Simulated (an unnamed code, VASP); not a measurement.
# Cross-check of CsI between VASP and the unnamed code

Wanted: the spread between two codes on one cell, functional and k mesh. The cell comes out of the VASP series on this material, whose earlier steps may have relaxed, scaled or displaced it; both programs get it as it stands.

Program: the unnamed code. Level of theory: plane waves, with VASP 6.6.1 beside it; relaxation of cell and atoms at PBEsol. Results are calculated unless marked as measured.

### Step 1. Set-up

The structure is cubic, space group Pm-3m (No. 221). The conventional cell has a = 4.514 Å, b = 4.514 Å, c = 4.514 Å, α = 90.00°, β = 90.00°, γ = 90.00°. Nearest to Cs lie 8 I at 3.91 Å. Nearest to I lie 8 Cs at 3.91 Å. Farther neighbours and most contacts between anions are not listed.

### Step 2. The unnamed code: relaxation of cell and atoms, PBEsol

The unnamed code runs on its default PAW (the set named soft_2) files.

The relaxed volume is the usual yardstick between codes: its relative difference is about their pressure difference at one cell divided by the bulk modulus.

The input, input.yaml:

```yaml
crystal:
  lattice:
    - [4.5142836982, 0.0, 0.0]
    - [0.0, 4.5142836982, 0.0]
    - [0.0, 0.0, 4.5142836982]
  atoms:
    - { symbol: Cs, position: [0.0, 0.0, 0.0] }
    - { symbol: I, position: [0.5, 0.5, 0.5] }
hamiltonian:
  xc: pbesol
  pseudopotentials: { kind: paw }
kpoints:
  mp_grid: { grid: [6, 6, 6] }
scf:
  occupations: { method: gaussian, width: 0.03 }
relax:
  f_tol: 0.01
  max_steps: 60
  cell: { stress_tol: 0.05 }
output:
  forces: true
  stress: true
```

On the command line:

```bash
> dft run input.yaml --threads 4 --pin off --max-ram 9216MiB --backend cpu --events-out ev --progress --plain --runs-dir out
```

Numbers of over 12 decimals in the logs are rounded to 6 here.

The program printed:

```text
Engine: dft, aarch64-unknown-linux-gnu
Pseudopotentials: kind: paw
Pseudopotential: Cs, paw, valence charge 9, recommended cutoff 420 eV (normal), Cs.paw
Pseudopotential: I, paw, valence charge 17, recommended cutoff 420 eV (normal), I.paw
Functional definition: PBEsol
  exchange = pbesol_x
  correlation = pbesol_c
Crystal: 2 atoms, lattice volume = 91.995 Å³
Basis set: ecut = 420 eV, 1791 PW (Γ), exchange–correlation on 64×64×64 points (8 copies of the dense FFT grid, shifted against one another)
Bands: 17, of which v1, the nominal top of the filled ones, is band 13 counted from 1 (12 counted from 0)
Symmetry: 48 space group operations
Space group: Pm-3m (ITA 221), of the structure as read, at distance tolerance 4.5e-5 Å
k-points: 20 of 216
Non-local potential: Cs, projectors of the file, l = 0: 3, l = 1: 2, l = 2: 2, l = 3: 2
Non-local potential: I, projectors of the file, l = 0: 2, l = 1: 2, l = 2: 2, l = 3: 2
PAW form: soft (Blöchl's): semilocal exchange-correlation on the pseudo side does not see the compensation charge
PAW frozen core: Cs, regenerated for the run's functional, and the local potential with it (the file was generated under x = pbe(κ = 0.804, μ = 0.219515), c = pbe(β = 0.066725))
PAW frozen core: I, regenerated for the run's functional, and the local potential with it (the file was generated under x = pbe(κ = 0.804, μ = 0.219515), c = pbe(β = 0.066725))
PAW one-centre angular grid: Cs, 194 points (default); XC on 64 Gauss nodes
PAW one-centre angular grid: I, 590 points (default); XC on 64 Gauss nodes
Initial density: superposition of atomic densities (neutral atoms: chi_scale 0, normalization atom), corrected by the library's trained network
Initial wavefunctions: pseudopotential atomic-orbital guess
Functional: x = pbesol(κ = 0.804, μ = 0.123457), c = pbesol(β = 0.046)
SCF iter   1: F=—  HF=-13021.172230 eV  |F-HF|=—  |Δ(HF+E_count)|=         —  Δρ=1.67e-3  dr2=3.26e-3  ethr=1.77e-3  ⟨swp⟩=8.6  Hψ=2013  notcnv=0
preconditioner: auto → Resta (q_TF=auto, 2.210 Å⁻¹)  ε∞=2.8  [insulator: Δε(μ)=3.819 eV  Ē_g=10.811 eV  σ=0.030 eV  W_gap=1.00  n_scr=18 (ndim 8)  ℏωp=14.5 eV  f_vac=0.011  D(μ)=0.00/eV (n_scr^D=0)  ε∞_Penn≈2.8]
SCF iter   2: F=—  HF=-13021.172270 eV  |F-HF|=—  |Δ(HF+E_count)|=   3.94e-5  Δρ=8.90e-4  dr2=7.89e-4  ethr=1.25e-5  ⟨swp⟩=2.1  Hψ=733  notcnv=0
SCF iter   3: F=—  HF=-13021.172703 eV  |F-HF|=—  |Δ(HF+E_count)|=   4.34e-4  Δρ=2.14e-4  dr2=4.83e-5  ethr=3.04e-6  ⟨swp⟩=2.0  Hψ=482  notcnv=0
SCF iter   4: F=—  HF=-13021.172764 eV  |F-HF|=—  |Δ(HF+E_count)|=   6.06e-5  Δρ=2.45e-5  dr2=4.11e-7  ethr=1.86e-7  ⟨swp⟩=2.0  Hψ=492  notcnv=0
iter 5 did not close the SCF: its close was put off for the readings that it lacked (scf_convergence_deferred on its scf_iter line)
SCF iter   5: F=-13021.172765 eV  HF=-13021.172765 eV  |F-HF|=1.91e-8  |Δ(HF+E_count)|=   1.12e-6  Δρ=5.17e-6  dr2=2.30e-8  ethr=1.58e-9  ⟨swp⟩=2.2  Hψ=596  notcnv=0
SCF iter   6: F=-13021.172765 eV  HF=-13021.172765 eV  |F-HF|=1.56e-9  |Δ(HF+E_count)|=   2.99e-8  Δρ=1.04e-6  dr2=1.00e-9  ethr=8.83e-11  ⟨swp⟩=2.7  Hψ=1227  notcnv=0
SCF 1 converged in 6 iterations: F = -13021.172765 eV  dr2 = 1.00e-9
  greatest PAW one-centre occupation: 0.999 electrons in one spin orbital (limit 2), on the I atom at site 1 (counted from 0), in its partial waves of l = 2
relax step   1: F+E_penalty+E_count = -13021.17276511 eV  Δ(F+E_penalty+E_count) = +0.000e0 eV  max|allowed force component| = 1.012e-29 eV/Å  Δτ_max = 0.0000 Å  P = -0.060 GPa  Ω = 91.995 Å³  (6 SCF iters, dr2 threshold 1.00e-7 eV, accepted)
[...]
relax step   2: F+E_penalty+E_count = -13021.17282218 eV  Δ(F+E_penalty+E_count) = -5.707e-5 eV  max|allowed force component| = 2.919e-29 eV/Å  Δτ_max = 0.0000 Å  P = -0.039 GPa  Ω = 91.841 Å³  energy of the carried Pulay correction = +8.923e-6 eV  (4 SCF iters, dr2 threshold 9.09e-9 eV, accepted)
[...]
relax step   3: F+E_penalty+E_count = -13021.17282202 eV  Δ(F+E_penalty+E_count) = +1.573e-7 eV  max|allowed force component| = 1.275e-29 eV/Å  Δτ_max = 0.0000 Å  P = -0.039 GPa  Ω = 91.841 Å³  stress off target by 3.93e-2 GPa  SCF on the basis re-selected at this cell (its energy is not comparable with the rows above)  (5 SCF iters)
basis re-selected at this cell: Δ(F+E_penalty+E_count) = +1.573e-7 eV, ΔP = -0.000 GPa vs the last step (what re-selecting the basis moved, of the pressure what is left beyond the Pulay correction that the steps carried, after the strain that the cell walked since its last selection, with what the two solves' SCF thresholds leave and, on support functions, any second-order correction that the steps lacked; it is no m [...]
SCF converged after 5 iterations
Free energy (F): -13021.172822 eV
Harris-Foulkes:  -13021.172822 eV  (|F-HF|=5.46e-12)
Internal energy: -13021.172822 eV  (E = F + TS)
E sigma→0 (E₀):  -13021.172822 eV
Fermi energy:    6.116527 eV
--- Per-component energies (eV) ---
  E_band       = -428.578864
  E_kinetic    = 332.236339
  E_local      = -2409.218353  (includes V_loc(G=0)·N_el)
  E_nonlocal   = -57.077071
  E_hartree    = 1200.474125
  E_xc         = -300.472694
  E_vxc        = -255.414822  (∫ρ·V_xc dr)
  E_paw        = -9720.810995  (= ΣΔE_a)
  E_vpaw       = -440.053270  (= ΣTr[D̂ρ^β])
  E_aug_tail   = 0.000005  (compensation charges beyond the density's cutoff)
  E_ewald      = -2066.860480
  E_core_change = 0.556302  (= ΣΔE_core)
  E_smearing   = -0.000000  (= −TS)
  E_closure    = 0.000000  (closes the sum)
  Σ components = -13021.172822   (vs F -13021.172822, Δ=0.00e0)
--- Forces (eV/Å), atoms counted from 1 ---
  atom   1  Cs    -0.00000000     0.00000000    -0.00000000
  atom   2  I      0.00000000    -0.00000000     0.00000000
  max |Σ_I F_I| component: 2.50e-29 eV/Å
--- Stress (GPa, compression-positive) ---
       -0.039304      -0.000000       0.000000
       -0.000000      -0.039304      -0.000000
        0.000000      -0.000000      -0.039304
  P = ⅓ Tr σ = -0.0393 GPa (-0.393 kbar)
--- Relaxed structure (2 steps of the walk, 2 accepted, 1 SCFs on fresh bases) ---
  F+E_penalty+E_count = -13021.17282202 eV   max|allowed force component| = 1.275e-29 eV/Å   (the final SCF, on the basis selected at the relaxed cell)
  cell:  # Å, volume = 91.8406 Å³
    - [4.511749, 0, 0]
    - [0, 4.511749, 0]
    - [0, 0, 4.511749]
  atoms:
    - { symbol: Cs, position: [0, 0, 0] }
    - { symbol: I, position: [0.500000, 0.500000, 0.500000] }
```

Wall time 2.7 s (4 threads of Arm Neoverse N1, shared host); peak memory 0.39 GiB; 9 s of CPU time.

### Step 3. VASP: relaxation of cell and atoms, PBEsol

The same cell, functional, mesh and smearing now go to VASP, with its own data sets and cutoff.

Lines of VASP's logs that name or quote its potential files are left out.

The input, INCAR:

```
SYSTEM = CsI
PREC = Accurate
ENCUT = 450
EDIFF = 1E-06
NELM = 100
ISMEAR = 0
SIGMA = 0.03
LREAL = .FALSE.
ALGO = Normal
GGA = PS
NBANDS = 14
LORBIT = 11
LWAVE = .FALSE.
LCHARG = .FALSE.
KPAR = 2
IBRION = 2
NSW = 50
ISIF = 3
EDIFFG = -0.01
```

The input, POSCAR:

```
CsI
1.0
    4.5142836982      0.0000000000      0.0000000000
    0.0000000000      4.5142836982      0.0000000000
    0.0000000000      0.0000000000      4.5142836982
Cs I
1 1
Direct
    0.0000000000      0.0000000000      0.0000000000
    0.5000000000      0.5000000000      0.5000000000
```

The input, KPOINTS:

```
Automatic mesh
0
Gamma
6 6 6
0 0 0
```

Potentials, in the order of the species: Cs_sv and I (PBE family, release 64).

On the command line:

```bash
> mpirun -np 2 vasp_std
```

The program printed:

```text
[banner, memory and clock lines left out]
running    2 mpi-ranks, on    1 nodes
 distrk:  each k-point on    1 cores,    2 groups
 distr:  one band on    1 cores,    1 groups

 POSCAR found type information on POSCAR CsI
 POSCAR found :  2 types and       2 ions
|                                                                             |
|               ----> ADVICE to this user running VASP <----                  |
|                                                                             |
|     You enforced a specific xc type in the INCAR file but a different       |
|     [... a line on the potential file left out ...]
|     I HOPE YOU KNOW WHAT YOU ARE DOING!                                     |
|                                                                             |

 LDA part: xc-table for (Slater+PW92), standard interpolation
 POSCAR, INCAR and KPOINTS ok, starting setup
 FFT: planning ... GRIDC
 FFT: planning ... GRID_SOFT
 FFT: planning ... GRID
 WAVECAR not read
 entering main loop
       N       E                     dE             d eps       ncg     rms          rms(c)
DAV:   1     0.808199935737E+02    0.80820E+02   -0.55285E+03   560   0.834E+02
DAV:   2     0.796168961663E+00   -0.80024E+02   -0.73531E+02   800   0.139E+02
DAV:   3    -0.582114632069E+01   -0.66173E+01   -0.65989E+01   734   0.457E+01
DAV:   4    -0.590448374426E+01   -0.83337E-01   -0.83330E-01   710   0.636E+00
DAV:   5    -0.590539145313E+01   -0.90771E-03   -0.90770E-03   740   0.617E-01    0.141E+00
DAV:   6    -0.579629775359E+01    0.10909E+00   -0.90563E-02   668   0.160E+00    0.949E-01
DAV:   7    -0.577261078331E+01    0.23687E-01   -0.83862E-02   674   0.149E+00    0.497E-01
DAV:   8    -0.577484381339E+01   -0.22330E-02   -0.99822E-03   608   0.556E-01    0.731E-02
DAV:   9    -0.577472078063E+01    0.12303E-03   -0.48891E-04   728   0.131E-01    0.458E-02
DAV:  10    -0.577477113229E+01   -0.50352E-04   -0.17101E-04   614   0.647E-02    0.345E-02
DAV:  11    -0.577476396264E+01    0.71696E-05   -0.42965E-05   698   0.313E-02    0.765E-03
DAV:  12    -0.577476402266E+01   -0.60019E-07   -0.35897E-06   638   0.124E-02
   1 F= -.57747640E+01 E0= -.57747640E+01  d E =-.577476E+01
 curvature:   0.00 expect dE= 0.000E+00 dE for cont linesearch  0.000E+00
 trial: gam= 0.00000 g(F)=  0.000E+00 g(S)=  0.396E-06 ort = 0.000E+00 (trialstep = 0.100E+01)
 search vector abs. value=  0.396E-06
 reached required accuracy - stopping structural energy minimisation
```

Parts of OUTCAR (step 3):

```text
ion  position               nearest neighbor table
   1  0.000  0.000  0.000-
   2  0.500  0.500  0.500-

  LATTYP: Found a simple cubic cell.
 ALAT       =     4.5142836982

 Subroutine GETGRP returns: Found 48 space group operations
 (whereof 48 operations were pure point group operations)

The static configuration has the point symmetry O_h .

 Found     20 irreducible k-points:

   k-points           NKPTS =     20   k-points in BZ     NKDIM =     20   number of bands    NBANDS=     14

   dimension x,y,z NGX =    32 NGY =   32 NGZ =   32
   dimension x,y,z NGXF=    64 NGYF=   64 NGZF=   64

   ENCUT  =  450.0 eV  33.07 Ry    5.75 a.u.   7.81  7.81  7.81*2*pi/ulx,y,z

   NELECT =      16.0000    total number of electrons

 k-points in reciprocal lattice and weights: Automatic mesh
   0.00000000  0.00000000  0.00000000       0.005
   0.16666667  0.00000000  0.00000000       0.028
   0.33333333  0.00000000  0.00000000       0.028
   0.50000000  0.00000000  0.00000000       0.014
   0.16666667  0.16666667  0.00000000       0.056
   0.33333333  0.16666667  0.00000000       0.111
   0.50000000  0.16666667  0.00000000       0.056
   0.33333333  0.33333333  0.00000000       0.056
   0.50000000  0.33333333  0.00000000       0.056
[...]
0.50000000  0.50000000  0.33333333       0.028
   0.50000000  0.50000000  0.50000000       0.005

 average (electrostatic) potential at core
       1 -48.8229       2 -92.8576

 E-fermi :   1.0697

 k-point     1 :       0.0000    0.0000    0.0000
  band No.  band energies     occupation
    ...
      4      -6.0905      2.00000
      5      -6.0905      2.00000
      6       0.8235      2.00000
      7       0.8235      2.00000
      8       0.8235      2.00000
      9       4.7228      0.00000
     10       4.9274      0.00000
     11       4.9274      0.00000
     12       8.7235      0.00000
     13       8.7235      0.00000
    ...

 k-point     2 :       0.1667    0.0000    0.0000
  band No.  band energies     occupation
    ...
      4      -6.0719      2.00000
      5      -6.0719      2.00000
      6       0.3035      2.00000
      7       0.7784      2.00000
      8       0.7784      2.00000
      9       5.1004      0.00000
     10       5.3009      0.00000
     11       5.6150      0.00000
     12       8.6325      0.00000
     13       8.6325      0.00000
    ...

 k-point     3 :       0.3333    0.0000    0.0000
  band No.  band energies     occupation
    ...
      4      -6.0339      2.00000
      5      -6.0339      2.00000
      6      -0.4652      2.00000
      7       0.6851      2.00000
      8       0.6851      2.00000
      9       5.5794      0.00000
     10       6.5113      0.00000
     11       7.0110      0.00000
     12       8.3715      0.00000
     13       8.6687      0.00000
    ...

  Total       -0.0023380     -0.0023380     -0.0023380      0.0000000      0.0000000     -0.0000000
  in kB       -0.0407185     -0.0407185     -0.0407185      0.0000000      0.0000000     -0.0000000
  external PRESSURE =      -0.0407185 kB  Pullay stress =       0.0000000 kB

  energy-cutoff  :      450.00
  volume of cell :       92.00
      direct lattice vectors                 reciprocal lattice vectors
     4.514283698  0.000000000  0.000000000     0.221519086  0.000000000  0.000000000
     0.000000000  4.514283698  0.000000000     0.000000000  0.221519086  0.000000000
     0.000000000  0.000000000  4.514283698     0.000000000  0.000000000  0.221519086

 POSITION                                       TOTAL-FORCE (eV/Angst)
 -----------------------------------------------------------------------------------
      0.00000      0.00000      0.00000         0.000000      0.000000      0.000000
      2.25714      2.25714      2.25714         0.000000      0.000000      0.000000
 -----------------------------------------------------------------------------------
    total drift:                                0.000000      0.000000     -0.000000

  FREE ENERGIE OF THE ION-ELECTRON SYSTEM (eV)
  ---------------------------------------------------
  free  energy   TOTEN  =        -5.7747640227 eV

  energy  without entropy=       -5.7747640227  energy(sigma->0) =       -5.77476402

 reached required accuracy - stopping structural energy minimisation

 total charge
# of ion       s       p       d       tot
------------------------------------------
    1        1.849   4.686   0.033   6.568
    2        1.495   2.824   0.002   4.321
--------------------------------------------------
tot          3.344   7.511   0.035  10.890

[... 3 further parts left out ...]
```

### Step 4. Comparison

Known differences besides the PAW data sets themselves: both relaxations stop at a tolerance, which leaves soft axes loose, and VASP keeps its plane-wave basis; the data sets hold 26 valence electrons in the unnamed code (default PAW (the set named soft_2) files) and 16 in VASP; the cutoff is 420 eV in the unnamed code and 450 eV in VASP; the unnamed code makes its cores anew for this functional, VASP keeps those of its PBE data sets; VASP leaves aspherical gradient terms in its spheres out (LASPH is not set), the unnamed code keeps them; the unnamed code adds a Pulay correction to the stress that steers its cell, VASP none. Total energies have different zeros and are not compared.

The two programs side by side:

| quantity | unnamed code | VASP | difference |
| --- | --- | --- | --- |
| volume (Å³) | 91.84 | 92.00 | -0.17 % |
| edge a after relaxation, in the typed setting (Å) | 4.512 | 4.514 | -0.06 % |

The walks stopped with -0.04 GPa left in the unnamed code and 0.00 GPa in VASP; each walk ends within a tolerance, so the volume difference is uncertain by about these residues over the bulk modulus, most in soft cells.

### Step 5. Outcome

- difference in volume (relaxation of cell and atoms, PBEsol): -0.17 %

The difference in volume is -0.17 % (relaxation of cell and atoms, PBEsol), within the 1.2 % picked in this series as the mark of a large difference, as far as the stopping tolerances let one tell. Differences of this kind measure data sets and numerical settings, not the functional's error against experiment.

[Lines on the potential files, build, host, timing and source positions are cut from VASP's logs without a mark.]

[Logs are printed without paths, hosts, clocks, repeated set-up lines and the standing remarks that a program may print on its own settings, such as how far it seeks lower states.]

[Hosts, paths, dates, database ids (printed as entryN), source tags and the programs' standing remarks are cut or masked in the printed files.]
